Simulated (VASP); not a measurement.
# CrB (Cmcm) in VASP: single point with r2SCAN

Aim: the single point of CrB with r2SCAN.

Everything below comes from runs of VASP 6.6.1. Logs are shortened: lines on timing, memory, paths and dates and some standing lists are left out, and cuts for length are marked.

## Step 1: The cell of the first run

It takes space group Cmcm (No. 63, orthorhombic). Conventional cell: a = 3.004 Å, b = 7.951 Å, c = 2.967 Å, α = 90.00°, β = 90.00°, γ = 90.00°. Within 3.1 Å of Cr (site symmetry m2m) lie 7 B at 2.20 to 2.31 Å and 10 Cr at 2.70 to 3.00 Å. Within 2.4 Å of B (site symmetry m2m) lie 2 B at 1.81 Å and 7 Cr at 2.20 to 2.31 Å.

## Step 2: Single point, r2SCAN

Contents of POSCAR:

```
CrB
1.0
    3.0043070000      0.0000000000      0.0000000000
    1.5021530000     -3.9757230000      0.0000000000
    0.0000000000      0.0000000000     -2.9668670000
Cr B
2 2
Direct
    0.1445000000      0.7110000000      0.7500000000
    0.8555000000      0.2890000000      0.2500000000
    0.4350000000      0.1300000000      0.7500000000
    0.5650000000      0.8700000000      0.2500000000
```

Contents of INCAR.step1:

```
SYSTEM = CrB
PREC = Accurate
ENCUT = 520
ISMEAR = -1
SIGMA = 0.0144
LREAL = .FALSE.
LASPH = .TRUE.
NELM = 80
NBANDS = 23
GGA = PE
ALGO = Normal
EDIFF = 1E-4
LWAVE = .TRUE.
LCHARG = .FALSE.
```

Contents of INCAR.step2:

```
SYSTEM = CrB
PREC = Accurate
ENCUT = 520
EDIFF = 1E-6
ISMEAR = -1
SIGMA = 0.0144
LREAL = .FALSE.
LASPH = .TRUE.
NELM = 80
ALGO = Normal
ISIF = 2
LWAVE = .FALSE.
LCHARG = .FALSE.
METAGGA = R2SCAN
LMIXTAU = .TRUE.
NBANDS = 23
ISTART = 1
```

Contents of KPOINTS:

```
regular mesh
0
G
  9 9 9
  0 0 0
```

Potentials or basis: VASP PAW PBE potentials, release 64 (Cr_pv, B).

Run with:

```
> cat potpaw_PBE.64/Cr_pv/POTCAR potpaw_PBE.64/B/POTCAR > POTCAR
> cp INCAR.step1 INCAR
> mpirun -np 1 vasp_std > vasp.out
> cp INCAR.step2 INCAR
> mpirun -np 1 vasp_std > vasp.out
```

OUTCAR:

```text
SYSTEM = CrB
   PREC = Accurate
   ENCUT = 520
   EDIFF = 1E-6
   ISMEAR = -1
   LREAL = .FALSE.
   LASPH = .TRUE.
   NELM = 80
   ISIF = 2
   METAGGA = R2SCAN
   ISTART = 1

 ion  position               nearest neighbor table
   1  0.145  0.711  0.750-   4 2.20   4 2.20   4 2.20   4 2.20   3 2.24   3 2.24   3 2.31   2 2.70
                             2 2.70   2 2.70   2 2.70   2 2.74   2 2.74
   2  0.855  0.289  0.250-   3 2.20   3 2.20   3 2.20   3 2.20   4 2.24   4 2.24   4 2.31   1 2.70
                             1 2.70   1 2.70   1 2.70   1 2.74   1 2.74
   3  0.435  0.130  0.750-   4 1.81   4 1.81   2 2.20   2 2.20   2 2.20   2 2.20   1 2.24   1 2.24
                             1 2.31
   4  0.565  0.870  0.250-   3 1.81   3 1.81   1 2.20   1 2.20   1 2.20   1 2.20   2 2.24   2 2.24
                             2 2.31

  LATTYP: Found a base centered orthorhombic cell.
 ALAT       =     3.0043070000
 B/A-ratio  =     2.6466822465
 C/A-ratio  =     0.9875378914

  Lattice vectors:

 A1 = (   1.5021540000,   3.9757230000,   0.0000000000)
 A2 = (   1.5021530000,  -3.9757230000,   0.0000000000)
 A3 = (   0.0000000000,   0.0000000000,  -2.9668670000)

Analysis of symmetry for initial positions (statically):
=====================================================================
 Subroutine PRICEL returns:
 Original cell was already a primitive cell.

 Routine SETGRP: Setting up the symmetry group for a
 base centered orthorhombic supercell.

 Subroutine GETGRP returns: Found  8 space group operations
 (whereof  4 operations were pure point group operations)
 out of a pool of  8 trial point group operations.

The static configuration has the point symmetry C_2h.
 The point group associated with its full space group is D_2h.

Analysis of symmetry for dynamics (positions and initial velocities):
=====================================================================
 Subroutine PRICEL returns:
 Original cell was already a primitive cell.

 Routine SETGRP: Setting up the symmetry group for a
 base centered orthorhombic supercell.

 Subroutine GETGRP returns: Found  8 space group operations
 (whereof  4 operations were pure point group operations)
 out of a pool of  8 trial point group operations.

The dynamic configuration has the point symmetry C_2h.
 The point group associated with its full space group is D_2h.

 Subroutine INISYM returns: Found  8 space group operations
 (whereof  4 operations are pure point group operations),
 and found     1 'primitive' translations

----------------------------------------------------------------------------------------

                                     Primitive cell

  volume of cell :      35.4371

  direct lattice vectors                    reciprocal lattice vectors
     3.004307000  0.000000000  0.000000000     0.332855464  0.125763247  0.000000000
     1.502153000 -3.975723000  0.000000000     0.000000000 -0.251526578  0.000000000
     0.000000000  0.000000000 -2.966867000     0.000000000  0.000000000 -0.337055891

  length of vectors
     3.004307000  4.250039648  2.966867000     0.355821801  0.251526578  0.337055891

  position of ions in fractional coordinates (direct lattice)
     0.144500000  0.711000000  0.750000000
     0.855500000  0.289000000  0.250000000
     0.435000000  0.130000000  0.750000000
     0.565000000  0.870000000  0.250000000

  ion indices of the primitive-cell ions
   primitive index   ion index
                 1           1
                 2           2
                 3           3
                 4           4

----------------------------------------------------------------------------------------

 KPOINTS: regular mesh

Automatic generation of k-mesh.
 Grid dimensions read from file:
 generate k-points for:    9    9    9

 Generating k-lattice:

  Cartesian coordinates                     Fractional coordinates (reciprocal lattice)
     0.036983940  0.013973694  0.000000000     0.111111111  0.000000000  0.000000000
     0.000000000 -0.027947398  0.000000000     0.000000000  0.111111111  0.000000000
     0.000000000  0.000000000 -0.037450655     0.000000000  0.000000000  0.111111111

  Length of vectors
     0.039535756  0.027947398  0.037450655

  Shift w.r.t. Gamma in fractional coordinates (k-lattice)
     0.000000000  0.000000000  0.000000000

 Subroutine IBZKPT returns following result:
 ===========================================

 Found    125 irreducible k-points:

 Following reciprocal coordinates:
            Coordinates               Weight
  0.000000  0.000000  0.000000      1.000000
  0.111111  0.000000  0.000000      4.000000
  0.222222  0.000000  0.000000      4.000000
  0.333333  0.000000  0.000000      4.000000
  0.444444  0.000000  0.000000      4.000000
  0.000000  0.111111  0.000000      2.000000
[... 16 lines left out ...]
 -0.111111  0.333333  0.000000      4.000000
  0.000000  0.444444  0.000000      2.000000
 [... further k-points ...]
   k-points           NKPTS =    125   k-points in BZ     NKDIM =    125   number of bands    NBANDS=     23
   number of dos      NEDOS =    301   number of ions     NIONS =      4
   total plane-waves  NPLWV =  18432
   dimension x,y,z NGX =    24 NGY =   32 NGZ =   24
   dimension x,y,z NGXF=    48 NGYF=   64 NGZF=   48
   ions per type =               2   2
   NGX,Y,Z   is equivalent  to a cutoff of  13.28, 12.52, 13.45 a.u.
   NGXF,Y,Z  is equivalent  to a cutoff of  26.56, 25.03, 26.90 a.u.
 SYSTEM =  CrB
   PREC   = accura    normal or accurate (medium, high low for compatibility)
   ISTART =      1    job   : 0-new  1-cont  2-samecut
   ICHARG =      0    charge: 1-file 2-atom 10-const
   ISPIN  =      1    spin polarized calculation?
   LNONCOLLINEAR =      F non collinear calculations
   LSORBIT =      F    spin-orbit coupling
   LASPH  =      T    aspherical Exc in radial PAW
   ENCUT  =  520.0 eV  38.22 Ry    6.18 a.u.   5.59  7.90  5.52*2*pi/ulx,y,z
   NELM   =     80;   NELMIN=  2; NELMDL=  0     # of ELM steps
   EDIFF  = 0.1E-05   stopping-criterion for ELM
   LREAL  =      F    real-space projection
   EDIFFG = 0.1E-04   stopping-criterion for IOM
   NSW    =      0    number of steps for IOM
   IBRION =     -1    ionic relax: 0-MD 1-quasi-New 2-CG
   NFREE  =      0    steps in history (QN), initial steepest desc. (CG)
   ISIF   =      2    stress and relaxation
   ISYM   =      2    0-nonsym 1-usesym 2-fastsym
   POTIM  = 0.5000    time-step for ionic-motion
   TEBEG  =    0.0;   TEEND  =   0.0 temperature during run
   PSTRESS=    0.0 pullay stress
   NELECT =      30.0000    total number of electrons
   NUPDOWN=      -1.0000    fix difference up-down
   EMIN   =  10.00;   EMAX   =-10.00  energy-range for DOS
   EFERMI =   0.00;   METHOD = LEGACY
   ISMEAR =    -1;   SIGMA  =   0.01  broadening in eV -4-tet -1-fermi 0-gaus
   EFERMI_NEDOS =   21; number of points for ismear=-14 and -15
   IALGO  =     38    algorithm
   IMIX   =      4    mixing-type and parameters
     AMIX     =   0.40;   BMIX     =  1.00
     AMIX_MAG =   1.60;   BMIX_MAG =  1.00
  volume/ion in A,a.u.               =       8.86        59.79
  Fermi-wavevector in a.u.,A,eV,Ry     =   1.548683  2.926586 32.632454  2.398418
  Thomas-Fermi vector in A             =   2.653598
   LORBIT       =      0    0 simple, 1 ext, 2 COOP (PROOUT), +10 PAW based schemes
   METAGGA = R2SCAN    functional components
   LHFCALC =     F    Hartree Fock is set to
   AEXX    =    0.0000 exact exchange contribution
   IVDW    =     0    specifies the selected vdW correction
   LEPSILON=     F    determine dielectric tensor
   LRPA    =     F    only Hartree local field effects (RPA)
 non-spin polarized calculation
  energy-cutoff  :      520.00
  volume of cell :       35.44
 maximum number of plane-waves:       971
   NGX = 11   NGY = 15   NGZ = 11

 number of electron      30.0000007 magnetization

 Free energy of the ion-electron system (eV)
  ---------------------------------------------------
  ext. energy  EPLUGINS =         0.00000000
  ---------------------------------------------------
  free energy    TOTEN  =       -46.25865056 eV

  energy without entropy =      -46.25638987  energy(sigma->0) =      -46.25752021

 E-fermi :  10.2238     XC(G=0): -14.5192

 val. band max:       10.2191910199   @ k =  -0.1111   0.1111   0.1111
 cond. band min:      10.2261539605   @ k =  -0.1111   0.4444   0.1111
 fundamental gap:      0.0069629405
 Fermi energy:        10.2238273310

 k-point     1 :       0.0000    0.0000    0.0000
  band No.  band energies     occupation
      1     -35.0229      2.00000
      2     -34.8718      2.00000
      3     -34.8625      2.00000
      4     -34.7605      2.00000
      5     -34.6814      2.00000
      6     -34.6581      2.00000
[... 15 lines left out ...]
     22      14.1878      0.00000
     23      14.9178      0.00000

 k-point     2 :       0.1111    0.0000    0.0000
  band No.  band energies     occupation
      1     -35.0186      2.00000
      2     -34.8797      2.00000
      3     -34.8652      2.00000
      4     -34.7719      2.00000
      5     -34.6853      2.00000
      6     -34.6580      2.00000
[... 15 lines left out ...]
     22      13.8768      0.00000
     23      14.4746      0.00000

 k-point     3 :       0.2222    0.0000    0.0000
  band No.  band energies     occupation
      1     -35.0115      2.00000
      2     -34.9205      2.00000
      3     -34.8469      2.00000
      4     -34.7953      2.00000
      5     -34.6968      2.00000
      6     -34.6619      2.00000
[... 15 lines left out ...]
     22      13.2438      0.00000
     23      14.1131      0.00000

 k-point     4 :       0.3333    0.0000    0.0000
  band No.  band energies     occupation
      1     -35.0137      2.00000
      2     -34.9639      2.00000
      3     -34.8216      2.00000
      4     -34.8069      2.00000
      5     -34.7144      2.00000
      6     -34.6736      2.00000
[... 15 lines left out ...]
     22      13.6190      0.00000
     23      13.9524      0.00000

 k-point     5 :       0.4444    0.0000    0.0000
  band No.  band energies     occupation
      1     -35.0224      2.00000
      2     -34.9913      2.00000
      3     -34.8023      2.00000
      4     -34.7983      2.00000
      5     -34.7326      2.00000
      6     -34.6869      2.00000
[... 15 lines left out ...]
     22      13.8934      0.00000
     23      13.9320      0.00000

 k-point     6 :       0.0000    0.1111    0.0000
  band No.  band energies     occupation
      1     -35.0124      2.00000
      2     -34.8674      2.00000
      3     -34.8669      2.00000
      4     -34.7556      2.00000
      5     -34.6864      2.00000
      6     -34.6696      2.00000
[... 15 lines left out ...]
     22      14.4100      0.00000
     23      14.4264      0.00000

 k-point     7 :       0.2222    0.1111    0.0000
  band No.  band energies     occupation
      1     -35.0197      2.00000
      2     -34.9142      2.00000
      3     -34.8514      2.00000
      4     -34.8020      2.00000
      5     -34.6923      2.00000
      6     -34.6525      2.00000
[... 353 lines left out ...]
     22      13.2623      0.00000
     23      15.5932      0.00000

 k-point    21 :      -0.3333    0.3333    0.0000
  band No.  band energies     occupation
      1     -35.0215      2.00000
      2     -34.9165      2.00000
      3     -34.8091      2.00000
      4     -34.7715      2.00000
      5     -34.7647      2.00000
      6     -34.7142      2.00000
[... 15 lines left out ...]
     22      13.2601      0.00000
     23      15.2004      0.00000

 k-point    22 :      -0.2222    0.3333    0.0000
  band No.  band energies     occupation
      1     -34.9781      2.00000
      2     -34.8841      2.00000
      3     -34.8047      2.00000
      4     -34.7964      2.00000
      5     -34.7477      2.00000
      6     -34.7280      2.00000
[... 15 lines left out ...]
     22      13.2538      0.00000
     23      15.5991      0.00000

 k-point    23 :      -0.1111    0.3333    0.0000
  band No.  band energies     occupation
      1     -34.9327      2.00000
      2     -34.8888      2.00000
      3     -34.8184      2.00000
      4     -34.7822      2.00000
      5     -34.7326      2.00000
      6     -34.7315      2.00000
[... 15 lines left out ...]
     22      13.2568      0.00000
     23      15.7058      0.00000

 k-point    24 :       0.0000    0.4444    0.0000
  band No.  band energies     occupation
      1     -34.8948      2.00000
      2     -34.8767      2.00000
      3     -34.8152      2.00000
      4     -34.8128      2.00000
      5     -34.7386      2.00000
      6     -34.7284      2.00000
[... 15 lines left out ...]
     22      13.2619      0.00000
     23      15.9997      0.00000

 [... further k-points ...]

------------------------ aborting loop because EDIFF is reached ----------------------------------------

  FORCE on cell =-STRESS in cart. coord.  units (eV):
  Direction    XX          YY          ZZ          XY          YZ          ZX
  --------------------------------------------------------------------------------------
  -------------------------------------------------------------------------------------
  Total       -4.9591678     -4.2232921     -4.4789521     -0.0000005      0.0000000      0.0000000
  in kB     -224.2130473   -190.9427596   -202.5016173     -0.0000240      0.0000000      0.0000000
  external PRESSURE =    -205.8858081 kB  Pullay stress =       0.0000000 kB

 VOLUME and BASIS-vectors are now :
 -----------------------------------------------------------------------------
  energy-cutoff  :      520.00
  volume of cell :       35.44
      direct lattice vectors                 reciprocal lattice vectors
     3.004307000  0.000000000  0.000000000     0.332855464  0.125763247  0.000000000
     1.502153000 -3.975723000  0.000000000     0.000000000 -0.251526578  0.000000000
     0.000000000  0.000000000 -2.966867000     0.000000000  0.000000000 -0.337055891

 POSITION                                       TOTAL-FORCE (eV/Angst)
 -----------------------------------------------------------------------------------
      1.50215     -2.82674     -2.22515        -0.000000     -0.114109     -0.000000
      3.00431     -1.14898     -0.74172         0.000000      0.114109     -0.000000
      1.50215     -0.51684     -2.22515         0.000000      0.085890      0.000000
      3.00431     -3.45888     -0.74172        -0.000000     -0.085890     -0.000000
 -----------------------------------------------------------------------------------
    total drift:                                0.000000      0.000000     -0.000000

  FREE ENERGIE OF THE ION-ELECTRON SYSTEM (eV)
  ---------------------------------------------------
  free  energy   TOTEN  =       -46.2586505573 eV

  energy  without entropy=      -46.2563898667  energy(sigma->0) =      -46.25752021
```

Run time: 4.1 min. Hardware: 1 thread of Intel Xeon Platinum 8259CL at 2.50GHz (Skylake/Cascade Lake), shared host; peak memory 0.21 GiB.

What came out:

```
Free energy            : -46.2587 eV
Pressure               : -20.6 GPa
Largest force          : 0.114 eV/Å
Band gap on the k mesh : zero (bands 15 and 16 overlap by 1.67 eV)
```

Forces on the atoms (eV/Å):
```
Cr   0.000 -0.114  0.000
Cr   0.000  0.114  0.000
B    0.000  0.086  0.000
B    0.000 -0.086  0.000
```

Caveat: the cell stands under tension; the PAW data sets were made with another functional, which shifts forces and pressure a little; the run has no spin polarisation. Spin polarisation is off, so any magnetic state and its effect on volume and gap are missing.
